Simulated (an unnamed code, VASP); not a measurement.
# InTe in two plane-wave programs, part 2 of 2

One calculation is typed for both programs; each brings its own data sets. How far apart do they land? The cell is taken from a series of runs on this material, whose earlier steps may have relaxed, scaled, displaced or heated it; both programs get it as it stands.

VASP 6.6.1 and the unnamed code.

So far: The structure; VASP: zone-centre phonons, LDA.

### 2. VASP: zone-centre phonons, LDA (continued)

Level of this step: LDA; plane waves and PAW (In_d, Te) (VASP).

From OUTCAR (step 2):

```text
ion  position               nearest neighbor table
   1  0.750  0.750  0.000-   5 3.46   8 3.46   7 3.46   6 3.46   7 3.46   6 3.46   5 3.46   8 3.46
                             2 3.50   2 3.50
   2  0.250  0.250  0.000-   5 3.46   8 3.46   6 3.46   7 3.46   6 3.46   7 3.46   8 3.46   5 3.46
                             1 3.50   1 3.50
   3  0.250  0.750  0.500-   6 2.81   7 2.81   5 2.81   8 2.81   4 3.50   4 3.50
   4  0.750  0.250  0.500-   6 2.81   7 2.81   8 2.81   5 2.81   3 3.50   3 3.50
   5  0.690  0.190  0.880-   3 2.81   4 2.81   1 3.46   2 3.46   2 3.46   1 3.46
   6  0.190  0.310  0.500-   3 2.81   4 2.81   1 3.46   2 3.46   2 3.46   1 3.46
   7  0.810  0.690  0.500-   3 2.81   4 2.81   2 3.46   1 3.46   1 3.46   2 3.46
   8  0.310  0.810  0.120-   4 2.81   3 2.81   1 3.46   2 3.46   2 3.46   1 3.46

  LATTYP: Found a body centered tetragonal cell.
 ALAT       =     8.1943154558
 C/A-ratio  =     0.8551666341

 Subroutine GETGRP returns: Found 16 space group operations
 (whereof  8 operations were pure point group operations)

The static configuration has the point symmetry C_4h.
 The point group associated with its full space group is D_4h.

 Found     13 irreducible k-points:

   k-points           NKPTS =     13   k-points in BZ     NKDIM =     13   number of bands    NBANDS=     47

   dimension x,y,z NGX =    50 NGY =   50 NGZ =   50
   dimension x,y,z NGXF=   100 NGYF=  100 NGZF=  100

   ENCUT  =  500.0 eV  36.75 Ry    6.06 a.u.  12.35 12.35 12.35*2*pi/ulx,y,z

   NELECT =      76.0000    total number of electrons

 k-points in reciprocal lattice and weights: Automatic mesh
   0.00000000  0.00000000  0.00000000       0.016
   0.25000000 -0.00000000  0.00000000       0.125
   0.50000000 -0.00000000  0.00000000       0.062
   0.25000000  0.25000000  0.00000000       0.125
   0.50000000  0.25000000  0.00000000       0.250
  -0.25000000  0.25000000  0.00000000       0.062
   0.50000000  0.50000000  0.00000000       0.031
   0.25000000  0.25000000  0.25000000       0.031
  -0.25000000  0.25000000  0.25000000       0.062
   0.50000000  0.50000000  0.25000000       0.062
  -0.25000000  0.50000000  0.25000000       0.125
  -0.25000000 -0.25000000  0.25000000       0.031
   0.50000000  0.50000000  0.50000000       0.016

 average (electrostatic) potential at core
       1 -93.8125       2 -93.8125       3 -94.4507       4 -94.4507       5 -88.5643
       6 -88.5643       7 -88.5643       8 -88.5643

  Total        0.1074528      0.1074528     -0.1235450      0.0000000      0.0000000      0.0000000
  in kB        0.7317614      0.7317614     -0.8413503      0.0000000      0.0000000      0.0000000
  external PRESSURE =       0.2073909 kB  Pullay stress =       0.0000000 kB

  energy-cutoff  :      500.00
  volume of cell :      235.27
      direct lattice vectors                 reciprocal lattice vectors
    -4.097157728  4.097157728  3.503752583     0.000000000  0.122035819  0.142704140
     4.097157728 -4.097157728  3.503752583     0.122035819  0.000000000  0.142704140
     4.097157728  4.097157728 -3.503752583     0.122035819  0.122035819  0.000000000

 POSITION                                       TOTAL-FORCE (eV/Angst)
 -----------------------------------------------------------------------------------
[...]
2.54125      1.55591      0.00000         0.021622     -0.021622     -0.000000
      1.55591      2.54125      3.50375        -0.021622      0.021622     -0.000000
      2.54125     -1.55591      3.50375         0.021622      0.021622     -0.000000
 -----------------------------------------------------------------------------------
    total drift:                               -0.000000      0.000000     -0.000000

 Eigenvectors and eigenvalues of the dynamical matrix
 ----------------------------------------------------

   1 f  =    5.557906 THz    34.921352 2PiTHz  185.391780 cm-1    22.985641 meV
             X         Y         Z           dx          dy          dz
      0.000000  0.000000  5.255629    -0.000000    0.000000    0.000000
      0.000000  0.000000  1.751876    -0.000000    0.000000   -0.000000
      4.097158  0.000000  1.751876     0.000000   -0.000000   -0.543782
      0.000000  4.097158  1.751876     0.000000   -0.000000    0.543782
      1.555913  5.653070 -0.000000     0.225999    0.225999   -0.000000
      2.541245  1.555913  0.000000     0.225999   -0.225999   -0.000000
      1.555913  2.541245  3.503753    -0.225999    0.225999   -0.000000
      2.541245 -1.555913  3.503753    -0.225999   -0.225999    0.000000

   2 f  =    4.741764 THz    29.793383 2PiTHz  158.168226 cm-1    19.610352 meV
             X         Y         Z           dx          dy          dz
      0.000000  0.000000  5.255629    -0.007018    0.040824   -0.000000
      0.000000  0.000000  1.751876    -0.007018    0.040824    0.000000
      4.097158  0.000000  1.751876     0.086226   -0.501585    0.000000
      0.000000  4.097158  1.751876     0.086226   -0.501585   -0.000000
      1.555913  5.653070 -0.000000     0.224145    0.173445   -0.000000
      2.541245  1.555913  0.000000    -0.299245    0.263420   -0.000000
      1.555913  2.541245  3.503753    -0.299245    0.263420   -0.000000
      2.541245 -1.555913  3.503753     0.224145    0.173445    0.000000

   3 f  =    4.741764 THz    29.793383 2PiTHz  158.168226 cm-1    19.610352 meV
             X         Y         Z           dx          dy          dz
      0.000000  0.000000  5.255629    -0.040824   -0.007018   -0.000000
      0.000000  0.000000  1.751876    -0.040824   -0.007018   -0.000000
      4.097158  0.000000  1.751876     0.501585    0.086226    0.000000
      0.000000  4.097158  1.751876     0.501585    0.086226   -0.000000
      1.555913  5.653070 -0.000000    -0.263420   -0.299245   -0.000000
      2.541245  1.555913  0.000000    -0.173445    0.224145   -0.000000
      1.555913  2.541245  3.503753    -0.173445    0.224145   -0.000000
      2.541245 -1.555913  3.503753    -0.263420   -0.299245   -0.000000

   4 f  =    4.128908 THz    25.942695 2PiTHz  137.725552 cm-1    17.075785 meV
             X         Y         Z           dx          dy          dz
      0.000000  0.000000  5.255629     0.019098   -0.001430   -0.000000
      0.000000  0.000000  1.751876    -0.019098    0.001430   -0.000000
      4.097158  0.000000  1.751876     0.510153    0.038190    0.000000
      0.000000  4.097158  1.751876    -0.510153   -0.038190    0.000000
      1.555913  5.653070 -0.000000     0.000000   -0.000000   -0.369690
      2.541245  1.555913  0.000000     0.000000   -0.000000   -0.318195
      1.555913  2.541245  3.503753     0.000000    0.000000    0.318195
      2.541245 -1.555913  3.503753    -0.000000    0.000000    0.369690

   5 f  =    4.128908 THz    25.942695 2PiTHz  137.725552 cm-1    17.075785 meV
             X         Y         Z           dx          dy          dz
      0.000000  0.000000  5.255629     0.001430    0.019098   -0.000000
      0.000000  0.000000  1.751876    -0.001430   -0.019098    0.000000
      4.097158  0.000000  1.751876     0.038190   -0.510153   -0.000000
      0.000000  4.097158  1.751876    -0.038190    0.510153   -0.000000
      1.555913  5.653070 -0.000000     0.000000   -0.000000    0.318195
      2.541245  1.555913  0.000000    -0.000000    0.000000   -0.369690
      1.555913  2.541245  3.503753     0.000000   -0.000000    0.369690
      2.541245 -1.555913  3.503753    -0.000000   -0.000000   -0.318195

   6 f  =    4.103418 THz    25.782534 2PiTHz  136.875281 cm-1    16.970364 meV
             X         Y         Z           dx          dy          dz
      0.000000  0.000000  5.255629    -0.000000    0.000000   -0.006310
      0.000000  0.000000  1.751876     0.000000   -0.000000   -0.006310
      4.097158  0.000000  1.751876    -0.000000   -0.000000    0.589751
      0.000000  4.097158  1.751876     0.000000    0.000000    0.589751
      1.555913  5.653070 -0.000000    -0.000000   -0.000000   -0.275821
      2.541245  1.555913  0.000000     0.000000   -0.000000   -0.275821
      1.555913  2.541245  3.503753     0.000000    0.000000   -0.275821
      2.541245 -1.555913  3.503753     0.000000    0.000000   -0.275821

   7 f  =    3.601073 THz    22.626208 2PiTHz  120.118859 cm-1    14.892834 meV
             X         Y         Z           dx          dy          dz
      0.000000  0.000000  5.255629     0.000000   -0.000000    0.000000
      0.000000  0.000000  1.751876    -0.000000    0.000000    0.000000
      4.097158  0.000000  1.751876     0.000000   -0.000000    0.000000
      0.000000  4.097158  1.751876     0.000000   -0.000000    0.000000
      1.555913  5.653070 -0.000000     0.353553    0.353553   -0.000000
      2.541245  1.555913  0.000000    -0.353553    0.353553    0.000000
      1.555913  2.541245  3.503753     0.353553   -0.353553   -0.000000
      2.541245 -1.555913  3.503753    -0.353553   -0.353553    0.000000

   8 f  =    3.029716 THz    19.036267 2PiTHz  101.060449 cm-1    12.529893 meV
             X         Y         Z           dx          dy          dz
      0.000000  0.000000  5.255629    -0.000000    0.000000   -0.000000
      0.000000  0.000000  1.751876    -0.000000    0.000000    0.000000
      4.097158  0.000000  1.751876     0.000000    0.000000   -0.000000
      0.000000  4.097158  1.751876    -0.000000    0.000000    0.000000
      1.555913  5.653070 -0.000000    -0.000000   -0.000000   -0.500000
      2.541245  1.555913  0.000000    -0.000000    0.000000    0.500000
      1.555913  2.541245  3.503753     0.000000   -0.000000    0.500000
      2.541245 -1.555913  3.503753     0.000000   -0.000000   -0.500000

   9 f  =    2.613737 THz    16.422595 2PiTHz   87.184887 cm-1    10.809543 meV
             X         Y         Z           dx          dy          dz
      0.000000  0.000000  5.255629    -0.000000    0.000000    0.535730
      0.000000  0.000000  1.751876    -0.000000   -0.000000   -0.535730
      4.097158  0.000000  1.751876    -0.000000    0.000000    0.000000
      0.000000  4.097158  1.751876    -0.000000    0.000000   -0.000000
      1.555913  5.653070 -0.000000    -0.230756    0.230756    0.000000
      2.541245  1.555913  0.000000    -0.230756   -0.230756   -0.000000
      1.555913  2.541245  3.503753     0.230756    0.230756    0.000000
      2.541245 -1.555913  3.503753     0.230756   -0.230756   -0.000000

  10 f  =    2.529268 THz    15.891859 2PiTHz   84.367297 cm-1    10.460207 meV
             X         Y         Z           dx          dy          dz
      0.000000  0.000000  5.255629    -0.000000    0.000000   -0.000000
      0.000000  0.000000  1.751876    -0.000000    0.000000    0.000000
      4.097158  0.000000  1.751876     0.000000    0.000000   -0.451997
      0.000000  4.097158  1.751876     0.000000   -0.000000    0.451997
      1.555913  5.653070 -0.000000    -0.271891   -0.271891    0.000000
      2.541245  1.555913  0.000000    -0.271891    0.271891   -0.000000
      1.555913  2.541245  3.503753     0.271891   -0.271891   -0.000000
      2.541245 -1.555913  3.503753     0.271891    0.271891    0.000000

  11 f  =    2.208923 THz    13.879074 2PiTHz   73.681749 cm-1     9.135368 meV
             X         Y         Z           dx          dy          dz
      0.000000  0.000000  5.255629     0.329818   -0.128101    0.000000
      0.000000  0.000000  1.751876     0.329818   -0.128101   -0.000000
      4.097158  0.000000  1.751876     0.155284   -0.060312   -0.000000
      0.000000  4.097158  1.751876     0.155284   -0.060312    0.000000
    [... 145 further lines ...]
      1.555913  2.541245  3.503753     0.267865    0.267865   -0.000000
      2.541245 -1.555913  3.503753     0.267865   -0.267865   -0.000000

 ELASTIC MODULI CONTR FROM IONIC RELAXATION (kBar)
 Direction    XX          YY          ZZ          XY          YZ          ZX
 --------------------------------------------------------------------------------
 XX        -199.7724   -168.4996   -147.7354      0.0000      0.0000      0.0000
 YY        -168.4996   -199.7724   -147.7354     -0.0000      0.0000      0.0000
 ZZ        -147.7354   -147.7354   -118.5306     -0.0000      0.0000      0.0000
 XY           0.0000     -0.0000     -0.0000   -159.9726     -0.0000      0.0000
 YZ           0.0000      0.0000     -0.0000      0.0000   -175.2747      0.0000
 ZX           0.0000      0.0000      0.0000      0.0000      0.0000   -171.7242
 --------------------------------------------------------------------------------
```

### 3. The unnamed code: zone-centre phonons, LDA

The unnamed code runs on its default PAW (the set named soft_2) files.

The same cell, functional (in two slightly different forms), mesh and smearing now go to the unnamed code.

input.yaml reads:

```yaml
crystal:
  lattice:
    - [-4.0971577279, 4.0971577279, 3.5037525835]
    - [4.0971577279, -4.0971577279, 3.5037525835]
    - [4.0971577279, 4.0971577279, -3.5037525835]
  atoms:
    - { symbol: In, position: [0.75, 0.75, 0.0] }
    - { symbol: In, position: [0.25, 0.25, 0.0] }
    - { symbol: In, position: [0.25, 0.75, 0.5] }
    - { symbol: In, position: [0.75, 0.25, 0.5] }
    - { symbol: Te, position: [0.6898770658, 0.1898770658, 0.8797541316] }
    - { symbol: Te, position: [0.1898770658, 0.3101229342, 0.5] }
    - { symbol: Te, position: [0.8101229342, 0.6898770658, 0.5] }
    - { symbol: Te, position: [0.3101229342, 0.8101229342, 0.1202458684] }
kpoints:
  mp_grid: { grid: [4, 4, 4] }
hamiltonian:
  xc: lda
scf:
  occupations: { method: gaussian, width: 0.1 }
output:
  eigenvalues: true
basis:
  ecutwfc: 260.0
phonons:
  method: dfpt
```

On the command line:

```
dft run input.yaml --threads 16 --pin off --max-ram 61440MiB --backend cuda --events-out ev --progress --plain --runs-dir out --max-vram 78GiB
```

What it wrote:

```text
Warning: basis.ecutwfc = 260 eV is below the records' recommended 420 eV, and the density's cutoff is lower with it unless basis.ecutrho_ratio is high enough to keep the records' density cutoff: compare with a run at a higher cutoff
Engine: dft, aarch64-unknown-linux-gnu
Pseudopotentials: kind: paw
Pseudopotential: In, paw, valence charge 13, recommended cutoff 420 eV (normal), In.paw
Pseudopotential: Te, paw, valence charge 16, recommended cutoff 420 eV (normal), Te.paw
Functional definition: SPW92
  exchange = slater_x
  correlation = pw_c
concurrent solve slots: 12 of 16 are kept, ahead of what memory takes: no pass of the eigensolver takes more rounds on 12
device memory: the entry about to start is reckoned to put 12.4 GiB on a device that reports 163.3 GiB free (of which the cap on the GPU budget leaves the run 78.0 GiB)
GPU FFT provider: cuFFT
GPU libraries: cuBLAS 13.8.1, cuFFT 12.4.0, cuSOLVER 12.3.2
[...]
Basis set: ecut = 260 eV, 2241 PW (Γ), exchange–correlation on 72×72×72 points (8 copies of the dense FFT grid, shifted against one another)
[...]
k-points: 36 of 64 (irreducible under 1 space group operation, time reversal used)
[...]
SCF 1 converged in 10 iterations: F = -49135.161790 eV  dr2 = 5.10e-13
[...]
SCF converged after 10 iterations
[...]
k-point 2: bands = ["-27.6662", "-27.6648", "-27.6624", "-27.6610", "-27.6596", "-27.6568", "-27.6522", "-27.6516", "-27.5884", "-27.5843", "-27.5820", "-27.5806", "-27.5745", "-27.5745", "-27.5734", "-27.5728", "-27.5624", "-27.5580", "-27.5542", "-27.5507", "-5.8684", "-5.8547", "-5.8165", "-5.7618", "-5.6954", "-5.6757", "-5.6625", "-5.6441", "-5.6335", "-5.5527", "-5.1073", "-5.0466", "-5.0259", "-4.9968", "-4.9836", "-4.9818", "-4.9729", "-4.9472", "-4.9331", "-4.8799", "-2.7222", "-2.1613", "-1.5979", "-1.3166", "3.2138", "3.5194", "3.6096", "4.2008", "5.4334", "5.5255", "5.9502", "7.2
  k-point 35: bands = ["-27.6654", "-27.6598", "-27.6568", "-27.6568", "-27.6562", "-27.6476", "-27.6449", "-27.6449", "-27.5910", "-27.5819", "-27.5737", "-27.5691", "-27.5691", "-27.5640", "-27.5640", "-27.5540", "-27.5494", "-27.5494", "-27.5477", "-27.5428", "-5.8369", "-5.8369", "-5.8118", "-5.7393", "-5.6917", "-5.6766", "-5.6766", "-5.6495", "-5.6050", "-5.5454", "-5.1000", "-5.0090", "-5.0090", "-4.9906", "-4.9775", "-4.9762", "-4.9486", "-4.9486", "-4.9356", "-4.8709", "-2.0756", "-2.0756", "-2.0351", "-1.8126", "2.5205", "2.5928", "3.0779", "6.3669", "6.4627", "6.4730", "6.6719", "6.
--- Phonons (Γ-DFPT): 6 representative perturbations + reference (Σ response iterations 26) ---
  ASR residual: 1.074e-5 → 0.000e0 eV/Å²; symmetrization residual: 5.624e-10 eV/Å²
  ASR residual per site (eV/Å²): 1.07e-5 1.07e-5 6.31e-6 6.31e-6 8.42e-6 8.42e-6 8.42e-6 8.42e-6
  Γ frequencies (cm⁻¹): -39.91 -33.52 0.00 0.00 0.00 3.37 3.37 35.52 35.52 41.07 41.07 61.70 61.70 65.79 73.82 79.08 98.31 119.47 134.13 135.64 135.64 157.12 157.12 181.74
  non-analytic LO–TO correction: not included (Born effective charges unavailable; polar crystals: no LO–TO splitting at Γ)
```

It took 3 s on 1 × NVIDIA GB200 (shared by up to 2 runs) with 16 threads of Arm Neoverse V2, shared host; peak memory 1.8 GiB.

### 4. Side by side

Known differences besides the potentials themselves: the two LDA forms differ slightly; the data sets hold 116 valence electrons in the unnamed code (on its default PAW (the set named soft_2) files) and 76 in VASP; the cutoff is 260 eV in the unnamed code and 500 eV in VASP; VASP's log shows a relativistic correction to its local exchange, the unnamed code's none; the unnamed code's log warns that its cutoff lies below the recommended one. Total energies have different zeros and are not compared.

Zone-centre modes by rising frequency (cm⁻¹; imaginary ones negative):

```
program                                                                                                                                                   modes
 unnamed     -39.9, -33.5, 0.0, 0.0, 0.0, 3.4, 3.4, 35.5, 35.5, 41.1, 41.1, 61.7, 61.7, 65.8, 73.8, 79.1, 98.3, 119.5, 134.1, 135.6, 135.6, 157.1, 157.1, 181.7
   VASP  -31.5, -8.1, -0.2, -0.2, 1.7, 38.2, 38.2, 45.6, 45.6, 46.1, 46.1, 72.1, 73.7, 73.7, 84.4, 87.2, 101.1, 120.1, 136.9, 137.7, 137.7, 158.2, 158.2, 185.4
```

The two lists differ in the order or number of single and degenerate modes, so they aren't paired one by one; the r.m.s. figure in the results sets the two lists side by side in order.

### 5. Summary of results

| Quantity | Value |
| --- | --- |
| r.m.s. difference of the optical zone-centre modes, each program's sorted by frequency (zone-centre phonons, LDA) | 14 cm⁻¹ |

The r.m.s. difference of the optical zone-centre modes, each program's sorted by frequency is 14 cm⁻¹ (zone-centre phonons, LDA). The data sets hold unlike numbers of valence electrons (116 in the unnamed code and 76 in VASP), so part of the differences may come from the potentials. What causes the difference of the zone-centre phonons, LDA pair stays open here; the unnamed code's own log doubts the convergence of this run. Such differences can come from data sets, numerical settings and the points named under the comparisons, not from the functional's error against experiment.

[Lines on the potential files, build, host, timing and source positions are cut from VASP's logs without a mark.]

[Logs are printed without paths, hosts, clocks, repeated set-up lines and the standing remarks that a program may print on its own settings, such as how far it seeks lower states.]

[Hosts, paths, dates, database ids (printed as entryN), source tags and the programs' standing remarks are cut or masked in the printed files.]

[VASP runs that did not converge can be left out without a line of their own.]
